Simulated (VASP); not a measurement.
# Na2CrO4 (Cmcm) in VASP: single point with PBE

Aim: the single point of Na2CrO4 with PBE.

All numbers are computed with VASP 6.6.1; they aren't measurements. Logs are shortened: lines on timing, memory, paths and dates and some standing lists are left out, and cuts for length are marked.

## (1) The crystal as given

It takes space group Cmcm (No. 63, orthorhombic). Conventional cell: a = 5.876 Å, b = 9.273 Å, c = 7.162 Å, α = 90.00°, β = 90.00°, γ = 90.00°. Na (site symmetry m2m) is surrounded by 4 O at 2.32 to 2.53 Å. Around Na (site symmetry 2/m) lie 6 O at 2.37 to 2.42 Å. Around O (site symmetry m) lie 1 Cr at 1.66 Å. O (site symmetry m) is surrounded by 1 Cr at 1.64 Å. Around Cr (site symmetry m2m) lie 4 O at 1.64 to 1.66 Å.

## (2) Single point, PBE

Input file INCAR:

```
PREC = Accurate ; ENCUT = 520
EDIFF = 1E-6 ; ISMEAR = -1
SIGMA = 0.1 ; LREAL = F
LASPH = T ; NELM = 100
ALGO = Fast ; ISIF = 2
LWAVE = F ; LCHARG = F
GGA = PE ; NBANDS = 63
```

Input file KPOINTS:

```
regular mesh
0
Gamma
  5 5 4
```

Input file POSCAR:

```
Na2CrO4
1.0
    2.9378690000      4.6363400000      0.0000000000
    2.9378690000     -4.6363400000      0.0000000000
    0.0000000000      0.0000000000     -7.1617450000
Na O Cr
4 8 2
Direct
    0.1882000000      0.8118000000      0.7500000000
    0.8118000000      0.1882000000      0.2500000000
    0.5000000000      0.5000000000      0.0000000000
    0.5000000000      0.5000000000      0.5000000000
    0.7275800000      0.8124400000      0.7500000000
    0.2724200000      0.1875600000      0.2500000000
    0.8124400000      0.7275800000      0.2500000000
    0.1875600000      0.2724200000      0.7500000000
    0.2492900000      0.7507100000      0.4359800000
    0.7507100000      0.2492900000      0.9359800000
    0.7507100000      0.2492900000      0.5640200000
    0.2492900000      0.7507100000      0.0640200000
    0.8536100000      0.1463900000      0.7500000000
    0.1463900000      0.8536100000      0.2500000000
```

Potentials or basis: VASP PAW PBE potentials, release 64 (Na_pv, O, Cr_pv).

The run is started by

```sh
> cat potpaw_PBE.64/Na_pv/POTCAR potpaw_PBE.64/O/POTCAR potpaw_PBE.64/Cr_pv/POTCAR > POTCAR
> mpirun -np 1 vasp_std > vasp.out
```

OUTCAR:

```text
PREC = Accurate
   ENCUT = 520
   EDIFF = 1E-6
   ISMEAR = -1
   LREAL = F
   LASPH = T
   NELM = 100
   ISIF = 2
   GGA = PE

 ion  position               nearest neighbor table
   1  0.188  0.812  0.750-   9 2.32  12 2.32
   2  0.812  0.188  0.250-  10 2.32  11 2.32
   3  0.500  0.500  0.000-  10 2.37  12 2.37
   4  0.500  0.500  0.500-   9 2.37  11 2.37
   5  0.728  0.812  0.750-  13 1.66
   6  0.272  0.188  0.250-  14 1.66
   7  0.812  0.728  0.250-  14 1.66
   8  0.188  0.272  0.750-  13 1.66
   9  0.249  0.751  0.436-  14 1.64   1 2.32   4 2.37
  10  0.751  0.249  0.936-  13 1.64   2 2.32   3 2.37
  11  0.751  0.249  0.564-  13 1.64   2 2.32   4 2.37
  12  0.249  0.751  0.064-  14 1.64   1 2.32   3 2.37
  13  0.854  0.146  0.750-  10 1.64  11 1.64   5 1.66   8 1.66
  14  0.146  0.854  0.250-   9 1.64  12 1.64   6 1.66   7 1.66

  LATTYP: Found a base centered orthorhombic cell.
 ALAT       =     5.8757380000
 B/A-ratio  =     1.5781302706
 C/A-ratio  =     1.2188673151

  Lattice vectors:

 A1 = (   2.9378690000,   4.6363400000,   0.0000000000)
 A2 = (   2.9378690000,  -4.6363400000,   0.0000000000)
 A3 = (   0.0000000000,   0.0000000000,  -7.1617450000)

Analysis of symmetry for initial positions (statically):
=====================================================================
 Subroutine PRICEL returns:
 Original cell was already a primitive cell.

 Routine SETGRP: Setting up the symmetry group for a
 base centered orthorhombic supercell.

 Subroutine GETGRP returns: Found  8 space group operations
 (whereof  4 operations were pure point group operations)
 out of a pool of  8 trial point group operations.

The static configuration has the point symmetry C_2h.
 The point group associated with its full space group is D_2h.

Analysis of symmetry for dynamics (positions and initial velocities):
=====================================================================
 Subroutine PRICEL returns:
 Original cell was already a primitive cell.

 Routine SETGRP: Setting up the symmetry group for a
 base centered orthorhombic supercell.

 Subroutine GETGRP returns: Found  8 space group operations
 (whereof  4 operations were pure point group operations)
 out of a pool of  8 trial point group operations.

[... 139 lines left out ...]
   EFERMI =   0.00;   METHOD = LEGACY
   ISMEAR =    -1;   SIGMA  =   0.10  broadening in eV -4-tet -1-fermi 0-gaus
   EFERMI_NEDOS =   21; number of points for ismear=-14 and -15
   IALGO  =     68    algorithm
   IMIX   =      4    mixing-type and parameters
     AMIX     =   0.40;   BMIX     =  1.00
     AMIX_MAG =   1.60;   BMIX_MAG =  1.00
  volume/ion in A,a.u.               =      13.94        94.04
  Fermi-wavevector in a.u.,A,eV,Ry     =   1.310155  2.475834 23.354480  1.716506
  Thomas-Fermi vector in A             =   2.440705
   LORBIT       =      0    0 simple, 1 ext, 2 COOP (PROOUT), +10 PAW based schemes
   GGA     = PE    functional components
   LHFCALC =     F    Hartree Fock is set to
   AEXX    =    0.0000 exact exchange contribution
   IVDW    =     0    specifies the selected vdW correction
   LEPSILON=     F    determine dielectric tensor
   LRPA    =     F    only Hartree local field effects (RPA)
 non-spin polarized calculation
 RMM-DIIS sequential band-by-band and
  energy-cutoff  :      520.00
  volume of cell :      195.10
 maximum number of plane-waves:      5273
 NGX is ok and might be reduce to    42
   NGX = 21   NGY = 21   NGZ = 27

 number of electron     100.0000000 magnetization

 number of electron      99.9999994 magnetization

 Free energy of the ion-electron system (eV)
  ---------------------------------------------------
  ext. energy  EPLUGINS =         0.00000000
  ---------------------------------------------------
  free energy    TOTEN  =       -91.39936884 eV

  energy without entropy =      -91.39936610  energy(sigma->0) =      -91.39936747

 E-fermi :   1.1946     XC(G=0):  -9.0328

 val. band max:       -0.1967491208   @ k =  -0.4000   0.4000   0.0000
 cond. band min:       2.5880452622   @ k =   0.0000   0.0000   0.0000
 fundamental gap:      2.7847943830
 Fermi energy:         1.1945832331

 k-point     1 :       0.0000    0.0000    0.0000
  band No.  band energies     occupation
      1     -43.5136      2.00000
      2     -43.5135      2.00000
      3     -43.4951      2.00000
      4     -43.4947      2.00000
      5     -43.4553      2.00000
      6     -43.4553      2.00000
[... 1549 lines left out ...]
     61       7.3433      0.00000
     62       7.3462      0.00000

 [... further k-points ...]

 [bands above 62 left out]

------------------------ aborting loop because EDIFF is reached ----------------------------------------

  FORCE on cell =-STRESS in cart. coord.  units (eV):
  Direction    XX          YY          ZZ          XY          YZ          ZX
  --------------------------------------------------------------------------------------
  -------------------------------------------------------------------------------------
  Total        2.7057360      2.3937361      2.6783613      0.0000000     -0.0000000      0.0000000
  in kB       22.2197642     19.6575916     21.9949608      0.0000000     -0.0000000      0.0000000
  external PRESSURE =      21.2907722 kB  Pullay stress =       0.0000000 kB

 VOLUME and BASIS-vectors are now :
 -----------------------------------------------------------------------------
  energy-cutoff  :      520.00
  volume of cell :      195.10
      direct lattice vectors                 reciprocal lattice vectors
     2.937869000  4.636340000  0.000000000     0.170191387  0.107843687  0.000000000
     2.937869000 -4.636340000  0.000000000     0.170191387 -0.107843687  0.000000000
     0.000000000  0.000000000 -7.161745000     0.000000000  0.000000000 -0.139630774

 POSITION                                       TOTAL-FORCE (eV/Angst)
 -----------------------------------------------------------------------------------
      2.93787     -2.89122     -5.37131         0.000000     -0.059475      0.000000
      2.93787      2.89122     -1.79044         0.000000      0.059475      0.000000
      2.93787      0.00000      0.00000         0.000000      0.000000      0.000000
      2.93787      0.00000     -3.58087         0.000000      0.000000      0.000000
      4.52438     -0.39344     -5.37131        -0.236287      0.207895      0.000000
      1.35136      0.39344     -1.79044         0.236287     -0.207895      0.000000
      4.52438      0.39344     -1.79044        -0.236287     -0.207895      0.000000
      1.35136     -0.39344     -5.37131         0.236287      0.207895      0.000000
      2.93787     -2.32475     -3.12238         0.000000      0.223700     -0.317116
      2.93787      2.32475     -6.70325         0.000000     -0.223700     -0.317116
      2.93787      2.32475     -4.03937         0.000000     -0.223700      0.317116
      2.93787     -2.32475     -0.45849         0.000000      0.223700      0.317116
      2.93787      3.27891     -5.37131         0.000000      0.095289      0.000000
      2.93787     -3.27891     -1.79044         0.000000     -0.095289      0.000000
 -----------------------------------------------------------------------------------
    total drift:                               -0.000000     -0.000000     -0.000000

  FREE ENERGIE OF THE ION-ELECTRON SYSTEM (eV)
  ---------------------------------------------------
  free  energy   TOTEN  =       -91.3993688426 eV

  energy  without entropy=      -91.3993660997  energy(sigma->0) =      -91.39936747
```

OSZICAR:

```text
N       E                     dE             d eps       ncg     rms          rms(c)
DAV:   1     0.142997115651E+04    0.14300E+04   -0.52000E+04  3402   0.185E+03
DAV:   2     0.151862926835E+03   -0.12781E+04   -0.12052E+04  3545   0.549E+02
DAV:   3    -0.105379364469E+03   -0.25724E+03   -0.24638E+03  4136   0.230E+02
[... 14 lines left out ...]
RMM:  18    -0.913993589893E+02   -0.20353E-04   -0.28800E-04  5191   0.413E-02    0.169E-02
RMM:  19    -0.913993645565E+02   -0.55672E-05   -0.73688E-05  5059   0.228E-02    0.335E-02
RMM:  20    -0.913993667382E+02   -0.21817E-05   -0.38890E-05  4861   0.176E-02    0.189E-02
RMM:  21    -0.913993682522E+02   -0.15140E-05   -0.14501E-05  4162   0.866E-03    0.161E-02
RMM:  22    -0.913993688426E+02   -0.59037E-06   -0.52275E-06  3571   0.595E-03
   1 F= -.91399369E+02 E0= -.91399367E+02  d E =-.274287E-05
```

Run time: 9.4 min. Hardware: 1 thread of Intel Xeon Platinum 8488C (Sapphire Rapids), shared host; peak memory 0.44 GiB.

Results:

| Item | Value |
| --- | --- |
| Free energy | -91.3994 eV |
| Pressure | 2.1 GPa |
| Largest force | 0.388 eV/Å |
| Band gap on the k mesh | 2.78 eV, indirect (least direct gap 2.83 eV) |

Forces on the atoms (eV/Å):
```
Na   0.000 -0.059  0.000
Na   0.000  0.059  0.000
Na   0.000  0.000  0.000
Na   0.000  0.000  0.000
O   -0.236  0.208  0.000
O    0.236 -0.208  0.000
O   -0.236 -0.208  0.000
O    0.236  0.208  0.000
O    0.000  0.224 -0.317
O    0.000 -0.224 -0.317
O    0.000 -0.224  0.317
O    0.000  0.224  0.317
Cr   0.000  0.095  0.000
Cr   0.000 -0.095  0.000
```

Stress tensor (GPa, compression positive):
```
2.22 0.00 0.00
0.00 1.97 0.00
0.00 0.00 2.20
```

Levels at points of the mesh, in eV from the valence-band top:
```tsv
k point	band 48	band 49	band 50	band 51	band 52	band 53
(0.00, 0.00, 0.00)	-0.25	-0.16	-0.10	2.78	2.98	3.07
(0.00, 0.00, 0.50)	-0.37	-0.09	-0.09	2.92	2.92	3.22
```

Caveat: an odd mesh through Γ misses points on the zone boundary, where band edges often lie.
